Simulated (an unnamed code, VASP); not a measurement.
# Cross-check of Te2Mo between VASP and the unnamed code, part 2 of 2

Aim: how closely do two programs agree when they are given the same cell, functional and k mesh? The cell is taken from a series of runs on this material, whose earlier steps may have relaxed, scaled, displaced or heated it; both programs get it as it stands.

VASP 6.6.1 and the unnamed code.

So far: The starting structure; VASP: dielectric response, PBEsol.

**3. The unnamed code: dielectric response, PBEsol**

Level of this step: the unnamed code beside VASP: Kohn-Sham DFT, plane waves, PBEsol (unnamed code).

The unnamed code runs on its default PAW (the set named soft_2) files.

The same cell, functional and mesh now go to the unnamed code, which takes its cutoff from its data sets.

input.yaml

```yaml
crystal:
  lattice:
    - [3.5182, 0.0, 0.0]
    - [-1.7591, 3.0468505756, 0.0]
    - [0.0, 0.0, 13.9736]
  atoms:
    - { symbol: Te, position: [0.6666666667, 0.3333333333, 0.379] }
    - { symbol: Te, position: [0.3333333333, 0.6666666667, 0.879] }
    - { symbol: Te, position: [0.6666666667, 0.3333333333, 0.121] }
    - { symbol: Te, position: [0.3333333333, 0.6666666667, 0.621] }
    - { symbol: Mo, position: [0.6666666667, 0.3333333333, 0.75] }
    - { symbol: Mo, position: [0.3333333333, 0.6666666667, 0.25] }
kpoints:
  mp_grid: { grid: [7, 7, 2] }
scf:
  occupations: { method: fixed }
hamiltonian:
  xc: pbesol
  pseudopotentials: { kind: paw }
dielectric: {}
```

On the command line:

```
dft run input.yaml --threads 4 --pin off --max-ram 8192MiB --backend cpu --events-out ev --progress --plain --runs-dir out
```

Numbers of over 12 decimals in the logs are rounded to 6 here.

Log:

```text
Engine: dft, x86_64-unknown-linux-gnu
Pseudopotentials: kind: paw
Pseudopotential: Te, paw, valence charge 16, recommended cutoff 420 eV (normal), Te.paw
Pseudopotential: Mo, paw, valence charge 14, recommended cutoff 420 eV (normal), Mo.paw
Functional definition: PBEsol
  exchange = pbesol_x
  correlation = pbesol_c
Crystal: 6 atoms, lattice volume = 149.789 Å³
Basis set: ecut = 420 eV, 2909 PW (Γ), exchange–correlation on 48×48×192 points (8 copies of the dense FFT grid, shifted against one another)
Bands: 56, of which v1, the nominal top of the filled ones, is band 46 counted from 1 (45 counted from 0)
Symmetry: 24 space group operations
k-points: 32 of 98 (irreducible under 2 space group operations, time reversal used)
Non-local potential: Te, projectors of the file, l = 0: 2, l = 1: 2, l = 2: 2, l = 3: 2
Non-local potential: Mo, projectors of the file, l = 0: 3, l = 1: 2, l = 2: 2, l = 3: 1
PAW form: soft (Blöchl's): semilocal exchange-correlation on the pseudo side does not see the compensation charge
PAW frozen core: Te, regenerated for the run's functional, and the local potential with it (the file was generated under x = pbe(κ = 0.804, μ = 0.219515), c = pbe(β = 0.066725))
PAW frozen core: Mo, regenerated for the run's functional, and the local potential with it (the file was generated under x = pbe(κ = 0.804, μ = 0.219515), c = pbe(β = 0.066725))
PAW one-centre angular grid: Te, 590 points (default); XC on 64 Gauss nodes
PAW one-centre angular grid: Mo, 590 points (default); XC on 64 Gauss nodes
Initial density: superposition of atomic densities (neutral atoms: chi_scale 0, normalization atom), corrected by the library's trained network
Initial wavefunctions: pseudopotential atomic-orbital guess
Functional: x = pbesol(κ = 0.804, μ = 0.123457), c = pbesol(β = 0.046)
SCF iter   1: F=—  HF=-37402.706165 eV  |F-HF|=—  |Δ(HF+E_count)|=         —  Δρ=5.55e-3  dr2=4.18e-2  ethr=1.77e-3  ⟨swp⟩=5.1  Hψ=5612  notcnv=0  defer=221
preconditioner: auto → Resta (q_TF=auto, 2.515 Å⁻¹)  ε∞=6.9  [insulator: Δε(μ)=0.823 eV  Ē_g=7.491 eV  n_scr=52 (ndim 8)  ℏωp=18.2 eV  f_vac=0.021  ε∞_Penn≈6.9]
SCF iter   2: F=—  HF=-37402.706695 eV  |F-HF|=—  |Δ(HF+E_count)|=   5.30e-4  Δρ=2.93e-3  dr2=1.20e-2  ethr=4.54e-5  ⟨swp⟩=2.6  Hψ=2690  notcnv=0  defer=254
SCF iter   3: F=—  HF=-37402.707029 eV  |F-HF|=—  |Δ(HF+E_count)|=   3.34e-4  Δρ=1.75e-3  dr2=2.07e-3  ethr=1.31e-5  ⟨swp⟩=2.0  Hψ=1975  notcnv=0  defer=254
SCF iter   4: F=—  HF=-37402.707921 eV  |F-HF|=—  |Δ(HF+E_count)|=   8.91e-4  Δρ=6.65e-4  dr2=3.30e-4  ethr=2.25e-6  ⟨swp⟩=2.0  Hψ=1968  notcnv=0  defer=253
SCF iter   5: F=—  HF=-37402.708111 eV  |F-HF|=—  |Δ(HF+E_count)|=   1.90e-4  Δρ=1.26e-4  dr2=3.28e-5  ethr=3.59e-7  ⟨swp⟩=2.0  Hψ=2220  notcnv=0  defer=189
SCF iter   6: F=—  HF=-37402.708132 eV  |F-HF|=—  |Δ(HF+E_count)|=   2.04e-5  Δρ=2.09e-5  dr2=9.02e-7  ethr=3.57e-8  ⟨swp⟩=2.0  Hψ=2215  notcnv=0  defer=138
SCF iter   7: F=—  HF=-37402.708121 eV  |F-HF|=—  |Δ(HF+E_count)|=   1.11e-5  Δρ=5.95e-6  dr2=7.41e-8  ethr=9.81e-10  ⟨swp⟩=2.0  Hψ=2260  notcnv=0  defer=110
SCF iter   8: F=—  HF=-37402.708121 eV  |F-HF|=—  |Δ(HF+E_count)|=   2.16e-8  Δρ=1.44e-6  dr2=4.17e-9  ethr=8.06e-11  ⟨swp⟩=2.2  Hψ=2439  notcnv=0  defer=110
SCF iter   9: F=—  HF=-37402.708121 eV  |F-HF|=—  |Δ(HF+E_count)|=  5.60e-10  Δρ=4.33e-7  dr2=3.09e-10  ethr=4.53e-12  ⟨swp⟩=2.0  Hψ=3099  notcnv=0  defer=110
SCF iter  10: F=-37402.708121 eV  HF=-37402.708121 eV  |F-HF|=7.28e-12  |Δ(HF+E_count)|=  9.46e-11  Δρ=6.38e-8  dr2=6.45e-12  ethr=1.00e-12  ⟨swp⟩=11.1  Hψ=6594  notcnv=0
SCF 1 converged in 10 iterations: F = -37402.708121 eV  dr2 = 6.45e-12
  greatest PAW one-centre occupation: 0.999 electrons in one spin orbital (limit 2), on the Mo atom at site 5 (counted from 0), in its partial waves of l = 0
NSCF: frozen V_eff on 6 k-points
DFPT response loops at Γ: preconditioner auto → Resta (q_TF=auto, 2.515 Å⁻¹)  ε∞=8.6 (no band partly filled); β = 1.00, the filter's whole step (`scf.mixing.beta` (0.50) is not read by the response loops at its default; to damp them type it under 1.00, their step now; it binds the ground state too); Broyden in place of MSR1
── the response to a field inside a basis, on 14×14×4 k-points: an SCF that follows is theirs, and a resumed run solves both again ──
Bands: 47, of which v1, the nominal top of the filled ones, is band 46 counted from 1 (45 counted from 0)
k-points: 112 of 784 (irreducible under 8 space group operations)
Initial density: handed on by an earlier stage of this run
Initial wavefunctions: pseudopotential atomic-orbital guess (no wavefunctions were taken with the density)
Eigensolver: Dense (112 Hₖ)
SCF iter   1: F=—  HF=-37402.454459 eV  |F-HF|=—  |Δ(HF+E_count)|=         —  Δρ=3.82e-4  dr2=1.25e-4  ethr=1.00e-1
preconditioner: auto → Resta (q_TF=auto, 2.515 Å⁻¹)  ε∞=10.8  [insulator: Δε(μ)=0.737 eV  Ē_g=5.816 eV  n_scr=52 (ndim 8)  ℏωp=18.2 eV  f_vac=0.015  ε∞_Penn≈10.8]
SCF iter   2: F=—  HF=-37402.454475 eV  |F-HF|=—  |Δ(HF+E_count)|=   1.65e-5  Δρ=2.15e-4  dr2=4.31e-5  ethr=1.36e-7
SCF iter   3: F=—  HF=-37402.454487 eV  |F-HF|=—  |Δ(HF+E_count)|=   1.19e-5  Δρ=7.94e-5  dr2=1.66e-5  ethr=4.69e-8
SCF iter   4: F=—  HF=-37402.454486 eV  |F-HF|=—  |Δ(HF+E_count)|=   1.32e-6  Δρ=2.65e-5  dr2=3.37e-6  ethr=1.80e-8
SCF iter   5: F=—  HF=-37402.454486 eV  |F-HF|=—  |Δ(HF+E_count)|=   2.84e-7  Δρ=8.58e-6  dr2=3.34e-7  ethr=3.67e-9
SCF iter   6: F=-37402.454486 eV  HF=-37402.454486 eV  |F-HF|=4.53e-9  |Δ(HF+E_count)|=   7.30e-9  Δρ=1.80e-6  dr2=1.59e-8  ethr=3.63e-10
SCF 1 converged in 6 iterations: F = -37402.454486 eV  dr2 = 1.59e-8
DFPT response loops at Γ: preconditioner auto → Resta (q_TF=auto, 2.515 Å⁻¹)  ε∞=9.0 (no band partly filled); β = 1.00, the filter's whole step (`scf.mixing.beta` (0.50) is not read by the response loops at its default; to damp them type it under 1.00, their step now; it binds the ground state too); Broyden in place of MSR1
SCF converged after 10 iterations
Free energy (F): -37402.708121 eV
Harris-Foulkes:  -37402.708121 eV  (|F-HF|=7.28e-12)
Internal energy: -37402.708121 eV  (E = F + TS)
E sigma→0 (E₀):  -37402.708121 eV
Fermi energy:    12.331536 eV
--- Per-component energies (eV) ---
  E_band       = -1153.622798
  E_kinetic    = 1610.298075
  E_local      = -7406.077262  (includes V_loc(G=0)·N_el)
  E_nonlocal   = -939.297881
  E_hartree    = 4135.932038
  E_xc         = -860.271670
  E_vxc        = -876.314946  (∫ρ·V_xc dr)
  E_paw        = -24628.587053  (= ΣΔE_a)
  E_vpaw       = -1814.094250  (= ΣTr[D̂ρ^β])
  E_aug_tail   = -0.000611  (compensation charges beyond the density's cutoff)
  E_ewald      = -9316.621616
  E_core_change = 1.917859  (= ΣΔE_core)
  E_smearing   = -0.000000  (= −TS)
  E_closure    = 0.000000  (closes the sum)
  Σ components = -37402.708121   (vs F -37402.708121, Δ=0.00e0)
--- Band table (eV; the first three rows and the last of 32) ---
  k-point 0: bands = [... 42 lower, 11.3153, 11.3153, 12.0140, 12.3315, 15.2348, 15.2348, 15.3670, 15.3670, ... 6 higher]
  k-point 1: bands = [... 42 lower, 11.2977, 11.2977, 12.2516, 12.2516, 15.2723, 15.2723, 15.2723, 15.2723, ... 6 higher]
  k-point 2: bands = [... 42 lower, 11.1838, 11.3245, 12.0086, 12.1670, 14.3762, 14.5232, 14.5841, 14.6402, ... 6 higher]
  k-point 31: bands = [... 42 lower, 10.8385, 10.8385, 11.7316, 11.7316, 13.4618, 13.4618, 13.9089, 13.9089, ... 6 higher]
--- Dielectric response (ions clamped): 3 representative field directions + reference, inside a basis on a mesh of 784 k-points (Σ response iterations 15) ---
  ε∞ (high-frequency dielectric tensor):
       20.041501     0.000000     0.000000
        0.000000    20.041501     0.000000
        0.000000     0.000000    11.032262
  Born effective charges Z* (e; rows j = field, columns β = displacement):
    site 0:
         1.61941    0.00000    0.00000
        -0.00000    1.61941    0.00000
        -0.00000   -0.00000    0.87709
    site 1:
         1.61941    0.00000    0.00000
        -0.00000    1.61941   -0.00000
         0.00000    0.00000    0.87709
    site 2:
         1.61941    0.00000   -0.00000
        -0.00000    1.61941   -0.00000
         0.00000    0.00000    0.87709
    site 3:
         1.61941    0.00000   -0.00000
         0.00000    1.61941    0.00000
        -0.00000   -0.00000    0.87709
    site 4:
        -3.23882    0.00000    0.00000
        -0.00000   -3.23882    0.00000
         0.00000   -0.00000   -1.75418
    site 5:
        -3.23882   -0.00000    0.00000
        -0.00000   -3.23882    0.00000
         0.00000   -0.00000   -1.75418
  Z* charge neutrality: 1.310e-2 e pre-enforcement
  solved inside a basis spanned on kpoints, on 14×14×4 k-points, its susceptibility summed on 16×16×4: ε∞ is read to err by 9.5e-2, Z* by 2.3e-2 e (field_mesh: kpoints solves on kpoints); Z* is corrected for what the basis lacks
```

It took 2.1 min on 4 threads of Intel Xeon at 2.70GHz, shared host; peak memory 2 GiB.

**4. Differences**

Known differences besides the potentials themselves: fixed occupations in the unnamed code, narrow Gaussian smearing in VASP; VASP's response is taken on the typed mesh, the unnamed code refines its own for the field response alone; the data sets hold 92 valence electrons in the unnamed code (default PAW (the set named soft_2) files) and 52 in VASP; the cutoff is 420 eV in the unnamed code and 400 eV in VASP; the unnamed code makes its cores anew for this functional, VASP keeps those of its PBE data sets. Total energies have different zeros and are not compared.

Compared:

```csv
quantity,unnamed code,VASP,difference
ε∞ xx,20.04,19.99,+0.24 %
ε∞ yy,20.04,19.99,+0.24 %
ε∞ zz,11.03,11.28,-2.17 %
```

**5. VASP: dielectric response, PBE**

The response to a field tests empty states and converges slowly with the mesh.

INCAR

```
SYSTEM = Te2Mo
PREC = Accurate
ENCUT = 400
EDIFF = 1E-08
NELM = 100
ISMEAR = 0
SIGMA = 0.01
LREAL = .FALSE.
ALGO = Normal
GGA = PE
NBANDS = 32
LASPH = .TRUE.
LORBIT = 11
LWAVE = .FALSE.
LCHARG = .FALSE.
KPAR = 2
ISIF = 2
LEPSILON = .TRUE.
```

POSCAR

```
Te2Mo
1.0
    3.5182000000      0.0000000000      0.0000000000
   -1.7591000000      3.0468505756      0.0000000000
    0.0000000000      0.0000000000     13.9736000000
Te Mo
4 2
Direct
    0.6666666667      0.3333333333      0.3790000000
    0.3333333333      0.6666666667      0.8790000000
    0.6666666667      0.3333333333      0.1210000000
    0.3333333333      0.6666666667      0.6210000000
    0.6666666667      0.3333333333      0.7500000000
    0.3333333333      0.6666666667      0.2500000000
```

KPOINTS

```
Automatic mesh
0
Gamma
7 7 2
0 0 0
```

PAW data sets: Te and Mo_sv (PBE family, release 64).

On the command line:

```
mpirun -np 2 vasp_std
```

Log:

```text
[banner, memory and clock lines left out]
running    2 mpi-ranks, on    1 nodes
[...]
LDA part: xc-table for (Slater+PW92), standard interpolation
 POSCAR, INCAR and KPOINTS ok, starting setup
[...]
entering main loop
       N       E                     dE             d eps       ncg     rms          rms(c)
DAV:   1     0.338876177532E+03    0.33888E+03   -0.24345E+04  1248   0.119E+03
DAV:   2    -0.173611545083E+02   -0.35624E+03   -0.34780E+03  1288   0.307E+02
DAV:   3    -0.367513506714E+02   -0.19390E+02   -0.19164E+02  1272   0.605E+01
DAV:   4    -0.372292889516E+02   -0.47794E+00   -0.47672E+00  1288   0.954E+00
[...]
DAV:  19    -0.359825487451E+02   -0.25248E-07   -0.40054E-09   704   0.311E-04    0.102E-03
DAV:  20    -0.359825487558E+02   -0.10653E-07   -0.12592E-09   680   0.190E-04    0.438E-04
DAV:  21    -0.359825487602E+02   -0.43938E-08   -0.29102E-10   664   0.841E-05
   1 F= -.35982549E+02 E0= -.35982549E+02  d E =0.000000E+00
 Linear response reoptimize wavefunctions to high precision
[...]
RMM:  14    -0.836692106845E+01   -0.73419E-05   -0.13576E-06  3237   0.213E-04    0.226E-05
RMM:  15    -0.836691847979E+01    0.25887E-05    0.46990E-06  2117   0.118E-04    0.763E-06
 change of polarisation eV/A/(eV/A) component  2 :    -0.329    15.690    -0.000
 dielectric tensor                  component  2 :    -0.398    19.955    -0.000
 Linear response to external field, progress :
  Direction:   3
       N       E                     dE             d eps       ncg     rms          rms(c)
RMM:   1    -0.497229232569E+01   -0.49723E+01   -0.26472E+01  2206   0.819E+00
RMM:   2    -0.550942723230E+01   -0.53713E+00   -0.29676E-01  1676   0.152E+00    0.841E+00
RMM:   3    -0.420006707822E+01    0.13094E+01   -0.38024E+00  1634   0.488E+00    0.517E+00
RMM:   4    -0.428896730430E+01   -0.88900E-01   -0.93773E-01  1828   0.204E+00    0.264E+00
[...]
RMM:  17    -0.438101168727E+01    0.28217E-05    0.26119E-05   918   0.121E-04    0.208E-05
RMM:  18    -0.438101325588E+01   -0.15686E-05    0.74638E-06   668   0.114E-04    0.166E-05
RMM:  19    -0.438101111287E+01    0.21430E-05    0.32302E-05   607   0.115E-04    0.926E-06
 change of polarisation eV/A/(eV/A) component  3 :    -0.000    -0.000     8.291
 dielectric tensor                  component  3 :    -0.000    -0.000    11.016
 Born effective charges drift removed
```

From OUTCAR (step 5):

```text
  Total        2.3384170      2.3384170      3.0330740      0.0000000      0.0000000      0.0000000
  in kB       25.0122382     25.0122382     32.4424472      0.0000000      0.0000000      0.0000000
  external PRESSURE =      27.4889746 kB  Pullay stress =       0.0000000 kB

 POSITION                                       TOTAL-FORCE (eV/Angst)
 -----------------------------------------------------------------------------------
      1.75910      1.01562      5.29599        -0.000000     -0.000000      0.190745
     -0.00000      2.03123     12.28279        -0.000000      0.000000      0.190745
      1.75910      1.01562      1.69081         0.000000     -0.000000     -0.190745
     -0.00000      2.03123      8.67761        -0.000000      0.000000     -0.190745
      1.75910      1.01562     10.48020         0.000000      0.000000      0.000000
     -0.00000      2.03123      3.49340        -0.000000      0.000000      0.000000
 -----------------------------------------------------------------------------------
    total drift:                               -0.000000      0.000000     -0.000000

 MACROSCOPIC STATIC DIELECTRIC TENSOR (including local field effects in DFT)
 ------------------------------------------------------
          19.954666     0.000000     0.000000
           0.000000    19.954666     0.000000
           0.000000     0.000000    11.016000
 ------------------------------------------------------

[... 2 parts as in an earlier step ...]
```

**6. The unnamed code: dielectric response, PBE**

The same cell, functional and mesh now go to the unnamed code, which takes its cutoff from its data sets.

The cell is taken from a series of runs on this material, whose earlier steps may have relaxed, scaled, displaced or heated it; both programs get it as it stands.

input.yaml: that of step 3 with these lines changed.

```diff
@@ -17,3 +17,3 @@
 hamiltonian:
-  xc: pbesol
+  xc: pbe
   pseudopotentials: { kind: paw }
```

On the command line:

```
dft run input.yaml --threads 4 --pin off --max-ram 8192MiB --backend cpu --events-out ev --progress --plain --runs-dir out
```

Log:

```text
[...]
Crystal: 6 atoms, lattice volume = 149.789 Å³
Basis set: ecut = 420 eV, 2909 PW (Γ), exchange–correlation on 48×48×192 points (8 copies of the dense FFT grid, shifted against one another)
Bands: 56, of which v1, the nominal top of the filled ones, is band 46 counted from 1 (45 counted from 0)
Symmetry: 24 space group operations
k-points: 32 of 98 (irreducible under 2 space group operations, time reversal used)
[...]
-0.00000    1.61650   -0.00000
         0.00000   -0.00000    0.85110
    site 1:
         1.61650    0.00000   -0.00000
        -0.00000    1.61650    0.00000
[...]
site 2:
[...]
site 3:
[...]
site 4:
[...]
-0.00000    0.00000   -1.70221
    site 5:
        -3.23300    0.00000    0.00000
         0.00000   -3.23300    0.00000
        -0.00000    0.00000   -1.70221
  Z* charge neutrality: 1.331e-2 e pre-enforcement
[...]
[key lines of the parts left out:]
SCF converged after 10 iterations
Free energy (F): -37833.393588 eV
Fermi energy:    12.477793 eV
```

Wall time 1.7 min (4 threads of Intel Xeon at 2.70GHz, shared host); peak memory 2 GiB.

**7. Side by side**

Both answers:

```csv
quantity,unnamed code,VASP,difference
ε∞ xx,20.01,19.95,+0.30 %
ε∞ yy,20.01,19.95,+0.30 %
ε∞ zz,10.81,11.02,-1.88 %
```

**8. Further runs**

Further runs change the set-up of one program: the unnamed code's method, potentials or start, or VASP's data sets, cutoff or form of LDA. The table gives the unnamed code less VASP for each quantity, since a change that brings one quantity closer may part another.

```csv
run,ε∞ xx (%),ε∞ yy (%),ε∞ zz (%)
as above,0.30,0.30,-1.9
VASP with the data sets Te_GW and Mo_sv_GW and a cutoff of 560 eV,0.35,0.35,-1.9
```

**9. Results**

```json
{
 "difference in ε∞ zz (dielectric response, PBEsol)": "-2.2 %",
 "difference in ε∞ zz (dielectric response, PBE)": "-1.9 %"
}
```

What this shows: The difference in ε∞ zz is -2.2 % (dielectric response, PBEsol), within the 5 % picked in this series as the mark of a large difference. For dielectric response, PBE, no further run moves any of the tabulated differences by more than a quarter of its size. Such differences can come from data sets, numerical settings and the points named under the comparisons, not from the functional's error against experiment.

[Lines on the potential files, build, host, timing and source positions are cut from VASP's logs without a mark.]

[Logs are printed without paths, hosts, clocks, repeated set-up lines and the standing remarks that a program may print on its own settings, such as how far it seeks lower states.]

[Hosts, paths, dates, database ids (printed as entryN), source tags and the programs' standing remarks are cut or masked in the printed files.]
